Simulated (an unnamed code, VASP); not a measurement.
# MnSi: VASP beside the unnamed code, part 2 of 2

Aim: how closely do two programs agree when they are given the same cell, functional and k mesh?  The cell is taken from a series of runs on this material, whose earlier steps may have relaxed or scaled it; both programs get it as it stands.

VASP 6.6.1 and the unnamed code.

So far. Step 2 (unnamed code: single point, PBE): The run ends at a pressure of -4.24 GPa, with forces up to 0.20 eV/Å.

In doubt: warnings of the run leave room for a lower electronic state, so energies may not be the lowest and differences between runs may mislead.

### 3. VASP: single point, PBE

Level of this step: PBE, spin-polarised from a ferromagnetic start; plane waves and PAW (Mn_pv, Si) (VASP).

The same cell, functional, mesh and smearing now go to VASP, with its own data sets and cutoff.

Lines of VASP's logs that name or quote its potential files are left out.

Contents of INCAR:

```
SYSTEM = MnSi
PREC = Accurate
ENCUT = 400
EDIFF = 1E-06
NELM = 100
ISMEAR = -1
SIGMA = 0.15
LREAL = .FALSE.
ALGO = Normal
GGA = PE
NBANDS = 97
ISPIN = 2
MAGMOM = -0.96 -0.96 -0.96 -0.96 -0.96 -0.96 -0.96 -0.96 0.04 0.04 0.04 0.04 0.04 0.04 0.04 0.04
LASPH = .TRUE.
LMAXMIX = 4
LORBIT = 11
LWAVE = .FALSE.
LCHARG = .FALSE.
KPAR = 4
ISIF = 2
```

Contents of POSCAR:

```
MnSi
1.0
    4.5480000000      0.0000000000      0.0000000000
    0.0000000000      4.5480000000      0.0000000000
    0.0000000000      0.0000000000      9.0960000000
Mn Si
8 8
Direct
    0.1380000000      0.1380000000      0.0690000000
    0.1380000000      0.1380000000      0.5690000000
    0.3620000000      0.8620000000      0.3190000000
    0.3620000000      0.8620000000      0.8190000000
    0.6380000000      0.3620000000      0.4310000000
    0.6380000000      0.3620000000      0.9310000000
    0.8620000000      0.6380000000      0.1810000000
    0.8620000000      0.6380000000      0.6810000000
    0.8460000000      0.8460000000      0.4230000000
    0.8460000000      0.8460000000      0.9230000000
    0.6540000000      0.1540000000      0.1730000000
    0.6540000000      0.1540000000      0.6730000000
    0.3460000000      0.6540000000      0.0770000000
    0.3460000000      0.6540000000      0.5770000000
    0.1540000000      0.3460000000      0.3270000000
    0.1540000000      0.3460000000      0.8270000000
```

Contents of KPOINTS:

```
Automatic mesh
0
Gamma
8 8 4
0 0 0
```

The projector-augmented-wave data sets are Mn_pv and Si (PBE family, release 64).

Launch:

```
mpirun -np 4 vasp_std
```

Numbers of over 12 decimals in the logs are rounded to 6 here.

The program printed:

```text
[banner, memory and clock lines left out]
running    4 mpi-ranks, on    1 nodes
 distrk:  each k-point on    1 cores,    4 groups
 distr:  one band on    1 cores,    1 groups

 POSCAR found type information on POSCAR MnSi
 POSCAR found :  2 types and      16 ions
 LDA part: xc-table for (Slater+PW92), standard interpolation
 POSCAR, INCAR and KPOINTS ok, starting setup
 FFT: planning ... GRIDC
 FFT: planning ... GRID_SOFT
 FFT: planning ... GRID
 WAVECAR not read
 entering main loop
       N       E                     dE             d eps       ncg     rms          rms(c)
DAV:   1     0.154472300627E+04    0.15447E+04   -0.59013E+04 30388   0.139E+03
DAV:   2     0.912238651453E+01   -0.15356E+04   -0.14415E+04 29100   0.449E+02
DAV:   3    -0.135640872059E+03   -0.14476E+03   -0.13540E+03 30791   0.149E+02
DAV:   4    -0.141228721325E+03   -0.55878E+01   -0.54986E+01 34671   0.284E+01
DAV:   5    -0.141334968867E+03   -0.10625E+00   -0.10601E+00 33743   0.428E+00    0.485E+01
DAV:   6    -0.146321097623E+03   -0.49861E+01   -0.25039E+02 32371   0.866E+01    0.457E+01
DAV:   7    -0.123753638122E+03    0.22567E+02   -0.10909E+02 31228   0.605E+01    0.134E+01
DAV:   8    -0.123393571856E+03    0.36007E+00   -0.64933E+00 31710   0.786E+00    0.499E+00
DAV:   9    -0.123175093054E+03    0.21848E+00   -0.59128E-01 34532   0.397E+00    0.219E+00
DAV:  10    -0.123178105157E+03   -0.30121E-02   -0.61407E-02 34758   0.986E-01    0.129E+00
DAV:  11    -0.123183265402E+03   -0.51602E-02   -0.28918E-02 34381   0.674E-01    0.669E-01
DAV:  12    -0.123189289061E+03   -0.60237E-02   -0.68793E-03 32848   0.371E-01    0.316E-01
DAV:  13    -0.123190882203E+03   -0.15931E-02   -0.87543E-04 33985   0.131E-01    0.206E-01
DAV:  14    -0.123190992277E+03   -0.11007E-03   -0.16833E-04 35784   0.631E-02    0.139E-01
DAV:  15    -0.123190952184E+03    0.40093E-04   -0.10781E-04 33405   0.408E-02    0.554E-02
DAV:  16    -0.123190944735E+03    0.74495E-05   -0.35517E-05 34919   0.237E-02    0.120E-02
DAV:  17    -0.123190945467E+03   -0.73252E-06   -0.22611E-06 20161   0.698E-03
   1 F= -.12319095E+03 E0= -.12272311E+03  d E =-.935670E+00  mag=    -7.5535
```

Hardware: 4 MPI ranks of Intel Xeon 6975P-C (Granite Rapids), shared host.

OUTCAR, selected parts (step 3):

```text
ion  position               nearest neighbor table
   1  0.138  0.138  0.069-  10 2.30  13 2.40  11 2.40  16 2.40  15 2.53  13 2.53  11 2.53   7 2.79
                             7 2.79   4 2.79   3 2.79   6 2.79   6 2.79
   2  0.138  0.138  0.569-   9 2.30  14 2.40  12 2.40  15 2.40  16 2.53  14 2.53  12 2.53   8 2.79
                             8 2.79   4 2.79   3 2.79   5 2.79   5 2.79
   3  0.362  0.862  0.319-  11 2.30  15 2.40   9 2.40  13 2.40  14 2.53  15 2.53   9 2.53   5 2.79
                             5 2.79   2 2.79   1 2.79   7 2.79   7 2.79
   4  0.362  0.862  0.819-  12 2.30  16 2.40  10 2.40  14 2.40  13 2.53  16 2.53  10 2.53   6 2.79
                             6 2.79   2 2.79   1 2.79   8 2.79   8 2.79
   5  0.638  0.362  0.431-  14 2.30   9 2.40  15 2.40  12 2.40  11 2.53   9 2.53  15 2.53   3 2.79
                             3 2.79   8 2.79   7 2.79   2 2.79   2 2.79
   6  0.638  0.362  0.931-  13 2.30  10 2.40  16 2.40  11 2.40  12 2.53  10 2.53  16 2.53   4 2.79
                             4 2.79   8 2.79   7 2.79   1 2.79   1 2.79
   7  0.862  0.638  0.181-  15 2.30  11 2.40  13 2.40   9 2.40  10 2.53  11 2.53  13 2.53   1 2.79
                             1 2.79   6 2.79   5 2.79   3 2.79   3 2.79
   8  0.862  0.638  0.681-  16 2.30  12 2.40  14 2.40  10 2.40   9 2.53  12 2.53  14 2.53   2 2.79
                             2 2.79   6 2.79   5 2.79   4 2.79   4 2.79
   9  0.846  0.846  0.423-   2 2.30   5 2.40   3 2.40   7 2.40   8 2.53   5 2.53   3 2.53  14 2.81
                            14 2.81  11 2.81  12 2.81  15 2.81  15 2.81
  10  0.846  0.846  0.923-   1 2.30   6 2.40   4 2.40   8 2.40   7 2.53   6 2.53   4 2.53  13 2.81
                            13 2.81  11 2.81  12 2.81  16 2.81  16 2.81
  11  0.654  0.154  0.173-   3 2.30   7 2.40   1 2.40   6 2.40   5 2.53   7 2.53   1 2.53  15 2.81
                            15 2.81   9 2.81  10 2.81  13 2.81  13 2.81
  12  0.654  0.154  0.673-   4 2.30   8 2.40   2 2.40   5 2.40   6 2.53   8 2.53   2 2.53  16 2.81
                            16 2.81   9 2.81  10 2.81  14 2.81  14 2.81
  13  0.346  0.654  0.077-   6 2.30   1 2.40   7 2.40   3 2.40   4 2.53   1 2.53   7 2.53  10 2.81
                            10 2.81  15 2.81  16 2.81  11 2.81  11 2.81
  14  0.346  0.654  0.577-   5 2.30   2 2.40   8 2.40   4 2.40   3 2.53   2 2.53   8 2.53   9 2.81
                             9 2.81  15 2.81  16 2.81  12 2.81  12 2.81
  15  0.154  0.346  0.327-   7 2.30   3 2.40   5 2.40   2 2.40   1 2.53   3 2.53   5 2.53  11 2.81
                            11 2.81  13 2.81  14 2.81   9 2.81   9 2.81
  16  0.154  0.346  0.827-   8 2.30   4 2.40   6 2.40   1 2.40   2 2.53   4 2.53   6 2.53  12 2.81
                            12 2.81  13 2.81  14 2.81  10 2.81  10 2.81

  LATTYP: Found a simple tetragonal cell.
 ALAT       =     4.5480000000
 C/A-ratio  =     2.0000000000

 Subroutine GETGRP returns: Found  4 space group operations
 (whereof  1 operations were pure point group operations)

The static configuration has the point symmetry C_1 .
 The point group associated with its full space group is D_2 .

 Found     75 irreducible k-points:

   k-points           NKPTS =     75   k-points in BZ     NKDIM =     75   number of bands    NBANDS=     97

   dimension x,y,z NGX =    30 NGY =   30 NGZ =   60
   dimension x,y,z NGXF=    60 NGYF=   60 NGZF=  120

   ENCUT  =  400.0 eV  29.40 Ry    5.42 a.u.   7.42  7.42 14.83*2*pi/ulx,y,z

   NELECT =     136.0000    total number of electrons

 k-points in reciprocal lattice and weights: Automatic mesh
   0.00000000  0.00000000  0.00000000       0.004
   0.12500000  0.00000000  0.00000000       0.008
   0.00000000  0.12500000  0.00000000       0.008
   0.25000000  0.00000000  0.00000000       0.008
   0.00000000  0.25000000  0.00000000       0.008
   0.37500000  0.00000000  0.00000000       0.008
   0.00000000  0.37500000  0.00000000       0.008
   0.50000000  0.00000000  0.00000000       0.004
   0.00000000  0.50000000  0.00000000       0.004
[...]
11 -78.4586      12 -78.4586      13 -78.4586      14 -78.4586      15 -78.4586
      16 -78.4586

 E-fermi :  10.8896

 spin component 1
 k-point     1 :       0.0000    0.0000    0.0000
  band No.  band energies     occupation
    ...
     59       9.4909      0.99991
     60       9.7161      0.99960
     61       9.7161      0.99960
     62      10.4621      0.94535
     63      10.4621      0.94535
     64      11.4371      0.02533
     65      11.4371      0.02533
     66      11.5061      0.01614
     67      11.5061      0.01614
     68      11.5061      0.01614
    ...

 k-point     2 :       0.1250    0.0000    0.0000
  band No.  band energies     occupation
    ...
     59       9.7327      0.99955
     60       9.7368      0.99954
     61       9.7368      0.99954
     62      10.4838      0.93734
     63      10.4838      0.93734
     64      11.3375      0.04806
     65      11.3375      0.04806
     66      11.3394      0.04750
     67      11.4136      0.02950
     68      11.6428      0.00655
    ...

 k-point     3 :       0.0000    0.1250    0.0000
  band No.  band energies     occupation
    ...
     59       9.7327      0.99955
     60       9.7541      0.99948
     61       9.7541      0.99948
     62      10.4944      0.93309
     63      10.4944      0.93309
     64      11.3182      0.05433
     65      11.3182      0.05433
     66      11.3394      0.04750
     67      11.4136      0.02950
     68      11.6428      0.00655
    ...

 k-point     4 :       0.2500    0.0000    0.0000
  band No.  band energies     occupation
    ...
     59       9.8083      0.99926
     60       9.8083      0.99926
     61       9.9126      0.99852
     62      10.5234      0.91995
     63      10.5234      0.91995
     64      10.9938      0.33311
     65      11.0781      0.22164
     66      11.0781      0.22164
     67      11.3672      0.03979
     68      11.5677      0.01076
    ...

 k-point     5 :       0.0000    0.2500    0.0000
  band No.  band energies     occupation
    ...
     59       9.8952      0.99868
     60       9.8952      0.99868
     61       9.9126      0.99852
     62      10.5522      0.90463
     63      10.5522      0.90463
     64      10.9938      0.33311
     65      11.0673      0.23425
     66      11.0673      0.23425
     67      11.3672      0.03979
     68      11.5966      0.00890
    ...

 k-point     6 :       0.3750    0.0000    0.0000
  band No.  band energies     occupation
    ...
     62      10.5227      0.92031
     63      10.5227      0.92031
     64      10.7085      0.76992
     65      10.7568      0.70795
     66      10.7568      0.70795
     67      11.3674      0.03973
     68      11.4709      0.02033
     69      11.4709      0.02033
     70      11.5464      0.01239
     71      11.7104      0.00419
    ...

  Total       -5.8294170     -5.8293352     -5.8293314      0.0000000      0.0000000      0.0000000
  in kB      -49.6414364    -49.6407398    -49.6407075      0.0000000      0.0000000      0.0000000
  external PRESSURE =     -49.6409612 kB  Pullay stress =       0.0000000 kB

  energy-cutoff  :      400.00
  volume of cell :      188.14
      direct lattice vectors                 reciprocal lattice vectors
     4.548000000  0.000000000  0.000000000     0.219876869  0.000000000  0.000000000
     0.000000000  4.548000000  0.000000000     0.000000000  0.219876869  0.000000000
     0.000000000  0.000000000  9.096000000     0.000000000  0.000000000  0.109938434

 POSITION                                       TOTAL-FORCE (eV/Angst)
 -----------------------------------------------------------------------------------
      0.62762      0.62762      0.62762        -0.106986     -0.106984     -0.106984
      0.62762      0.62762      5.17562        -0.106986     -0.106984     -0.106984
      1.64638      3.92038      2.90162         0.106986      0.106984     -0.106984
      1.64638      3.92038      7.44962         0.106986      0.106984     -0.106984
      2.90162      1.64638      3.92038        -0.106986      0.106984      0.106984
      2.90162      1.64638      8.46838        -0.106986      0.106984      0.106984
      3.92038      2.90162      1.64638         0.106986     -0.106984      0.106984
      3.92038      2.90162      6.19438         0.106986     -0.106984      0.106984
      3.84761      3.84761      3.84761        -0.061039     -0.061040     -0.061039
      3.84761      3.84761      8.39561        -0.061039     -0.061040     -0.061039
      2.97439      0.70039      1.57361         0.061039      0.061040     -0.061039
      2.97439      0.70039      6.12161         0.061039      0.061040     -0.061039
      1.57361      2.97439      0.70039        -0.061039      0.061040      0.061039
      1.57361      2.97439      5.24839        -0.061039      0.061040      0.061039
      0.70039      1.57361      2.97439         0.061039     -0.061040      0.061039
      0.70039      1.57361      7.52239         0.061039     -0.061040      0.061039
 -----------------------------------------------------------------------------------
    total drift:                                0.000006      0.000009      0.000000

  FREE ENERGIE OF THE ION-ELECTRON SYSTEM (eV)
  ---------------------------------------------------
  free  energy   TOTEN  =      -123.1909454672 eV

  energy  without entropy=     -122.2552756944  energy(sigma->0) =     -122.72311058

 total charge
# of ion       s       p       d       tot
------------------------------------------
    1        0.327   6.373   5.270  11.970
    2        0.327   6.373   5.270  11.970
    3        0.327   6.373   5.270  11.970
    4        0.327   6.373   5.270  11.970
    5        0.327   6.373   5.270  11.970
    6        0.327   6.373   5.270  11.970
    7        0.327   6.373   5.270  11.970
    8        0.327   6.373   5.270  11.970
    9        0.742   0.892   0.000   1.634
   10        0.742   0.892   0.000   1.634
   11        0.742   0.892   0.000   1.634
   12        0.742   0.892   0.000   1.634
   13        0.742   0.892   0.000   1.634
   14        0.742   0.892   0.000   1.634
   15        0.742   0.892   0.000   1.634
   16        0.742   0.892   0.000   1.634
--------------------------------------------------
tot          8.551  58.119  42.163 108.832

 magnetization (x)
# of ion       s       p       d       tot
------------------------------------------
    1       -0.001  -0.005  -1.003  -1.009
    2       -0.001  -0.005  -1.003  -1.009
    3       -0.001  -0.005  -1.003  -1.009
    4       -0.001  -0.005  -1.003  -1.009
    5       -0.001  -0.005  -1.003  -1.009
    6       -0.001  -0.005  -1.003  -1.009
    7       -0.001  -0.005  -1.003  -1.009
    8       -0.001  -0.005  -1.003  -1.009
    9        0.013   0.036   0.000   0.049
   10        0.013   0.036   0.000   0.049
   11        0.013   0.036   0.000   0.049
   12        0.013   0.036   0.000   0.049
   13        0.013   0.036   0.000   0.049
   14        0.013   0.036   0.000   0.049
   15        0.013   0.036   0.000   0.049
   16        0.013   0.036   0.000   0.049
--------------------------------------------------
tot          0.099   0.247  -8.027  -7.681

[... 6 further parts left out ...]
```

The magnetic state follows from one typed start and may not be the lowest.

### 4. Comparison

Known differences besides the PAW data sets themselves: VASP starts from the moments at which the unnamed code ended; the data sets hold 152 valence electrons in the unnamed code (default PAW (the set named soft_2) files) and 136 in VASP; the cutoff is 420 eV in the unnamed code and 400 eV in VASP; site moments are counted in spheres of each program's own size. Total energies have different zeros and are not compared.

Both answers:

```csv
quantity,unnamed code,VASP,difference
pressure (GPa),-4.24,-4.96,+0.73
total moment (μB),-7.52,-7.55,+0.03
moment on Mn1 (μB),-0.96,-1.01,+0.05
moment on Mn2 (μB),-0.96,-1.01,+0.05
moment on Mn3 (μB),-0.96,-1.01,+0.05
moment on Mn4 (μB),-0.96,-1.01,+0.05
moment on Mn5 (μB),-0.96,-1.01,+0.05
moment on Mn6 (μB),-0.96,-1.01,+0.05
moment on Mn7 (μB),-0.96,-1.01,+0.05
moment on Mn8 (μB),-0.96,-1.01,+0.05
```

Forces on 10 of the 16 atoms, picked by the larger force of the two programs (eV/Å; atoms numbered as in POSCAR):

```csv
atom,"unnamed code x, y, z","VASP x, y, z"
Mn1,"-0.116, -0.116, -0.116","-0.107, -0.107, -0.107"
Mn2,"-0.116, -0.116, -0.116","-0.107, -0.107, -0.107"
Mn3,"0.116, 0.116, -0.116","0.107, 0.107, -0.107"
Mn4,"0.116, 0.116, -0.116","0.107, 0.107, -0.107"
Mn5,"-0.116, 0.116, 0.116","-0.107, 0.107, 0.107"
Mn6,"-0.116, 0.116, 0.116","-0.107, 0.107, 0.107"
Mn7,"0.116, -0.116, 0.116","0.107, -0.107, 0.107"
Mn8,"0.116, -0.116, 0.116","0.107, -0.107, 0.107"
Si9,"-0.062, -0.061, -0.061","-0.061, -0.061, -0.061"
Si15,"0.062, -0.061, 0.061","0.061, -0.061, 0.061"
```

The forces differ by 6.3 meV/Å r.m.s., which is 7.2 % of the r.m.s. force of 0.09 eV/Å (both taken over all components).

### 5. Looking for the cause

How far does this hang on the set-up? Further runs change one program's set-up at a time, as the table lists.

```csv
run,r.m.s. force difference (meV/Å)
as above,6.3
VASP with the data sets Mn_sv_GW and Si_GW and a cutoff of 620 eV,1.6
```

### 6. Summary of results

```
r.m.s. force difference (single point, PBE) : 6.3 meV/Å
difference in pressure (single point, PBE)  : 0.73 GPa
```

In words: The difference in pressure is 0.73 GPa (single point, PBE), within the 1 GPa picked in this series as the mark of a large difference. For single point, PBE: with VASP with the data sets Mn_sv_GW and Si_GW and a cutoff of 620 eV the r.m.s. force difference shrinks in size, from 6.3 to 1.6 meV/Å. Differences of this kind measure data sets and numerical settings, not the functional's error against experiment.

[Lines on the potential files, build, host, timing and source positions are cut from VASP's logs without a mark.]

[Logs are printed without paths, hosts, clocks, repeated set-up lines and the standing remarks that a program may print on its own settings, such as how far it seeks lower states.]

[Hosts, paths, dates, database ids (printed as entryN), source tags and the programs' standing remarks are cut or masked in the printed files.]
